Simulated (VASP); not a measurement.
# SrAl2H2 (P-3m1) in VASP: notebook

Runs on SrAl2H2. Level: PBEsol. Tasks: single point.

Everything below comes from runs of VASP 6.6.1. Logs are shortened: lines on timing, memory, paths and dates and some standing lists are left out, and cuts for length are marked.

**1. The cell of the first run**

The structure is trigonal, space group P-3m1 (No. 164). The conventional cell has a = 4.344 Å, b = 4.344 Å, c = 4.344 Å, α = 90.00°, β = 90.00°, γ = 120.00°. Within 3.5 Å of Sr (site symmetry -3m) lie 6 H at 2.54 Å and 12 Al at 3.20 to 3.44 Å. Al (site symmetry 3m) has 1 H at 1.57 Å within 2.1 Å. Within 2.1 Å of H (site symmetry 3m) lie 1 Al at 1.57 Å.

**2. Single point, PBEsol (strain -0.040 along x and y, -0.080 along z)**

The input, INCAR:

```
SYSTEM = SrAl2H2
PREC = Accurate
ENCUT = 520
EDIFF = 1E-7
ISMEAR = 0
SIGMA = 0.15
LREAL = .FALSE.
LASPH = .TRUE.
NELM = 100
ALGO = Normal
ISIF = 2
LWAVE = .FALSE.
LCHARG = .FALSE.
GGA = PS
NBANDS = 17
```

The input, KPOINTS:

```
regular mesh
0
G
  12 12 10
  0 0 0
```

The input, POSCAR:

```
SrAl2H2
1.0
    4.3442860214      0.0000000000      0.0000000000
   -2.1721430107      3.7622620558      0.0000000000
    0.0000000000      0.0000000000      4.3436880000
Sr Al H
1 2 2
Direct
    0.0000000000      0.0000000000      0.0000000000
    0.3333333333      0.6666666667      0.4589000000
    0.6666666667      0.3333333333      0.5411000000
    0.3333333333      0.6666666667      0.0976000000
    0.6666666667      0.3333333333      0.9024000000
```

Potentials or basis: VASP PAW PBE potentials, release 64 (Sr_sv, Al, H).

Started as:

```sh
> cat potpaw_PBE.64/Sr_sv/POTCAR potpaw_PBE.64/Al/POTCAR potpaw_PBE.64/H/POTCAR > POTCAR
> mpirun -np 1 vasp_std > vasp.out
```

OUTCAR:

```text
SYSTEM = SrAl2H2
   PREC = Accurate
   ENCUT = 520
   EDIFF = 1E-7
   ISMEAR = 0
   LREAL = .FALSE.
   LASPH = .TRUE.
   NELM = 100
   ISIF = 2
   GGA = PS

 ion  position               nearest neighbor table
   1  0.000  0.000  0.000-   4 2.54   5 2.54   4 2.54   5 2.54   5 2.54   4 2.54   2 3.20   3 3.20
                             2 3.20   3 3.20   2 3.20   3 3.20   3 3.44   2 3.44   2 3.44   3 3.44
   2  0.333  0.667  0.459-   4 1.57   3 2.53   3 2.53   3 2.53   1 3.20   1 3.20   1 3.20   1 3.44
                             1 3.44   1 3.44
   3  0.667  0.333  0.541-   5 1.57   2 2.53   2 2.53   2 2.53   1 3.20   1 3.20   1 3.20   1 3.44
                             1 3.44   1 3.44
   4  0.333  0.667  0.098-   2 1.57   1 2.54   1 2.54   1 2.54
   5  0.667  0.333  0.902-   3 1.57   1 2.54   1 2.54   1 2.54

  LATTYP: Found a hexagonal cell.
 ALAT       =     4.3442860214
 C/A-ratio  =     0.9998623430

  Lattice vectors:

 A1 = (   4.3442860214,   0.0000000000,   0.0000000000)
 A2 = (  -2.1721430107,   3.7622620558,   0.0000000000)
 A3 = (   0.0000000000,   0.0000000000,   4.3436880000)

Analysis of symmetry for initial positions (statically):
=====================================================================
 Subroutine PRICEL returns:
 Original cell was already a primitive cell.

 Routine SETGRP: Setting up the symmetry group for a
 hexagonal supercell.

 Subroutine GETGRP returns: Found 12 space group operations
 (whereof 12 operations were pure point group operations)
 out of a pool of 24 trial point group operations.

The static configuration has the point symmetry D_3d.

Analysis of symmetry for dynamics (positions and initial velocities):
=====================================================================
 Subroutine PRICEL returns:
 Original cell was already a primitive cell.

 Routine SETGRP: Setting up the symmetry group for a
 hexagonal supercell.

 Subroutine GETGRP returns: Found 12 space group operations
 (whereof 12 operations were pure point group operations)
 out of a pool of 24 trial point group operations.

The dynamic configuration has the point symmetry D_3d.

 Subroutine INISYM returns: Found 12 space group operations
 (whereof 12 operations are pure point group operations),
 and found     1 'primitive' translations

----------------------------------------------------------------------------------------

                                     Primitive cell

[... 99 lines left out ...]
   NSW    =      0    number of steps for IOM
   IBRION =     -1    ionic relax: 0-MD 1-quasi-New 2-CG
   NFREE  =      0    steps in history (QN), initial steepest desc. (CG)
   ISIF   =      2    stress and relaxation
   ISYM   =      2    0-nonsym 1-usesym 2-fastsym
   POTIM  = 0.5000    time-step for ionic-motion
   TEBEG  =    0.0;   TEEND  =   0.0 temperature during run
   PSTRESS=    0.0 pullay stress
   NELECT =      18.0000    total number of electrons
   NUPDOWN=      -1.0000    fix difference up-down
   EMIN   =  10.00;   EMAX   =-10.00  energy-range for DOS
   EFERMI =   0.00;   METHOD = LEGACY
   ISMEAR =     0;   SIGMA  =   0.15  broadening in eV -4-tet -1-fermi 0-gaus
   EFERMI_NEDOS =   21; number of points for ismear=-14 and -15
   IALGO  =     38    algorithm
   IMIX   =      4    mixing-type and parameters
     AMIX     =   0.40;   BMIX     =  1.00
     AMIX_MAG =   1.60;   BMIX_MAG =  1.00
  volume/ion in A,a.u.               =      14.20        95.82
  Fermi-wavevector in a.u.,A,eV,Ry     =   1.036152  1.958044 14.607376  1.073612
  Thomas-Fermi vector in A             =   2.170530
   LORBIT       =      0    0 simple, 1 ext, 2 COOP (PROOUT), +10 PAW based schemes
   GGA     = PS    functional components
   LHFCALC =     F    Hartree Fock is set to
   AEXX    =    0.0000 exact exchange contribution
   IVDW    =     0    specifies the selected vdW correction
   LEPSILON=     F    determine dielectric tensor
   LRPA    =     F    only Hartree local field effects (RPA)
 non-spin polarized calculation
 Gauss-broadening in eV      SIGMA  =   0.15
  energy-cutoff  :      520.00
  volume of cell :       70.99
 maximum number of plane-waves:      1934
   NGX = 17   NGY = 17   NGZ = 17

 number of electron      18.0000001 magnetization

 Free energy of the ion-electron system (eV)
  ---------------------------------------------------
  ext. energy  EPLUGINS =         0.00000000
  ---------------------------------------------------
  free energy    TOTEN  =       -17.79263291 eV

  energy without entropy =      -17.79016146  energy(sigma->0) =      -17.79139718

 E-fermi :   4.9614     XC(G=0):  -9.8290

 val. band max:        4.9476039716   @ k =   0.4167   0.0000   0.1000
 cond. band min:       5.0238088269   @ k =   0.0833   0.0000   0.4000
 fundamental gap:      0.0762048553
 Fermi energy:         4.9613537934

 k-point     1 :       0.0000    0.0000    0.0000
  band No.  band energies     occupation
      1     -30.0680      2.00000
      2     -12.1728      2.00000
      3     -12.1404      2.00000
      4     -12.1404      2.00000
      5      -4.4204      2.00000
      6       0.6616      2.00000
[... 457 lines left out ...]
      4     -12.1510      2.00000
      5      -4.0014      2.00000
      6       0.0370      2.00000
[... 9 lines left out ...]
     16      10.3377      0.00000
     17      10.7172      0.00000

 [... further k-points ...]

------------------------ aborting loop because EDIFF is reached ----------------------------------------

  FORCE on cell =-STRESS in cart. coord.  units (eV):
  Direction    XX          YY          ZZ          XY          YZ          ZX
  --------------------------------------------------------------------------------------
  -------------------------------------------------------------------------------------
  Total        3.4851694      3.4851694      6.7922259      0.0000000     -0.0000000      0.0000000
  in kB       78.6517524     78.6517524    153.2839303      0.0000000     -0.0000000      0.0000000
  external PRESSURE =     103.5291451 kB  Pullay stress =       0.0000000 kB

 VOLUME and BASIS-vectors are now :
 -----------------------------------------------------------------------------
  energy-cutoff  :      520.00
  volume of cell :       70.99
      direct lattice vectors                 reciprocal lattice vectors
     4.344286021  0.000000000  0.000000000     0.230187422  0.132898770  0.000000000
    -2.172143011  3.762262056  0.000000000     0.000000000  0.265797540  0.000000000
     0.000000000  0.000000000  4.343688000     0.000000000  0.000000000  0.230219113

 POSITION                                       TOTAL-FORCE (eV/Angst)
 -----------------------------------------------------------------------------------
      0.00000      0.00000      0.00000         0.000000      0.000000     -0.000000
     -0.00000      2.50817      1.99332        -0.000000      0.000000      1.294716
      2.17214      1.25409      2.35037         0.000000      0.000000     -1.294716
     -0.00000      2.50817      0.42394         0.000000     -0.000000     -1.418200
      2.17214      1.25409      3.91974         0.000000      0.000000      1.418200
 -----------------------------------------------------------------------------------
    total drift:                                0.000000     -0.000000      0.000000

  FREE ENERGIE OF THE ION-ELECTRON SYSTEM (eV)
  ---------------------------------------------------
  free  energy   TOTEN  =       -17.7926329053 eV

  energy  without entropy=      -17.7901614617  energy(sigma->0) =      -17.79139718
```

OSZICAR:

```text
N       E                     dE             d eps       ncg     rms          rms(c)
DAV:   1     0.464952576893E+02    0.46495E+02   -0.79122E+03  5508   0.936E+02
DAV:   2    -0.157094708389E+02   -0.62205E+02   -0.59948E+02  7177   0.169E+02
DAV:   3    -0.184708827109E+02   -0.27614E+01   -0.27491E+01  8682   0.294E+01
DAV:   4    -0.185322750539E+02   -0.61392E-01   -0.61371E-01  7512   0.389E+00
DAV:   5    -0.185331103849E+02   -0.83533E-03   -0.83530E-03  8171   0.436E-01    0.186E+01
DAV:   6    -0.179602057466E+02    0.57290E+00   -0.31880E-01  6740   0.347E+00    0.109E+01
DAV:   7    -0.177986482759E+02    0.16156E+00   -0.68663E-01  7027   0.480E+00    0.266E+00
DAV:   8    -0.178035512021E+02   -0.49029E-02   -0.79922E-02  6401   0.154E+00    0.300E+00
DAV:   9    -0.178050243848E+02   -0.14732E-02   -0.24402E-03  8030   0.276E-01    0.262E+00
DAV:  10    -0.178032576284E+02    0.17668E-02   -0.86409E-02  6659   0.193E+00    0.882E+00
DAV:  11    -0.177952176645E+02    0.80400E-02   -0.17839E-02  6206   0.985E-01    0.462E+00
DAV:  12    -0.177926506620E+02    0.25670E-02   -0.11558E-02  8383   0.661E-01    0.827E-01
DAV:  13    -0.177926886450E+02   -0.37983E-04   -0.43354E-04  7054   0.134E-01    0.676E-01
DAV:  14    -0.177926284721E+02    0.60173E-04   -0.23505E-04  7044   0.101E-01    0.674E-02
DAV:  15    -0.177926323182E+02   -0.38461E-05   -0.32115E-05  8068   0.279E-02    0.641E-02
DAV:  16    -0.177926324307E+02   -0.11251E-06   -0.84837E-07  6258   0.665E-03    0.338E-02
DAV:  17    -0.177926328853E+02   -0.45458E-06   -0.10492E-06  8616   0.600E-03    0.983E-04
DAV:  18    -0.177926329053E+02   -0.19953E-07   -0.24216E-08  3132   0.117E-03
   1 F= -.17792633E+02 E0= -.17791397E+02  d E =-.247144E-02
```

It took 2.1 min on 1 thread of Intel Xeon Platinum 8488C (Sapphire Rapids), shared host; peak memory 0.33 GiB.

Results:

| Quantity | Value |
| --- | --- |
| Free energy | -17.7926 eV |
| Pressure | 10.4 GPa |
| Largest force | 1.418 eV/Å |
| Band gap on the k mesh | zero (bands 9 and 10 overlap by 0.82 eV) |

Forces on the atoms (eV/Å):
```
Sr   0.000  0.000  0.000
Al   0.000  0.000  1.295
Al   0.000  0.000 -1.295
H    0.000  0.000 -1.418
H    0.000  0.000  1.418
```

Stress tensor (GPa, compression positive):
```
 7.87  0.00  0.00
 0.00  7.87  0.00
 0.00  0.00 15.33
```

Caveat: the cell differs from its parent crystal (strain -0.040 along x and y, -0.080 along z); the stress differs along the axes, from 8 to 15 GPa; the PAW data sets were made with another functional, which shifts forces and pressure a little.

(Continued in part 2 of 2.)

The gap in the log of VASP goes by the Fermi energy; the results here count the filled bands.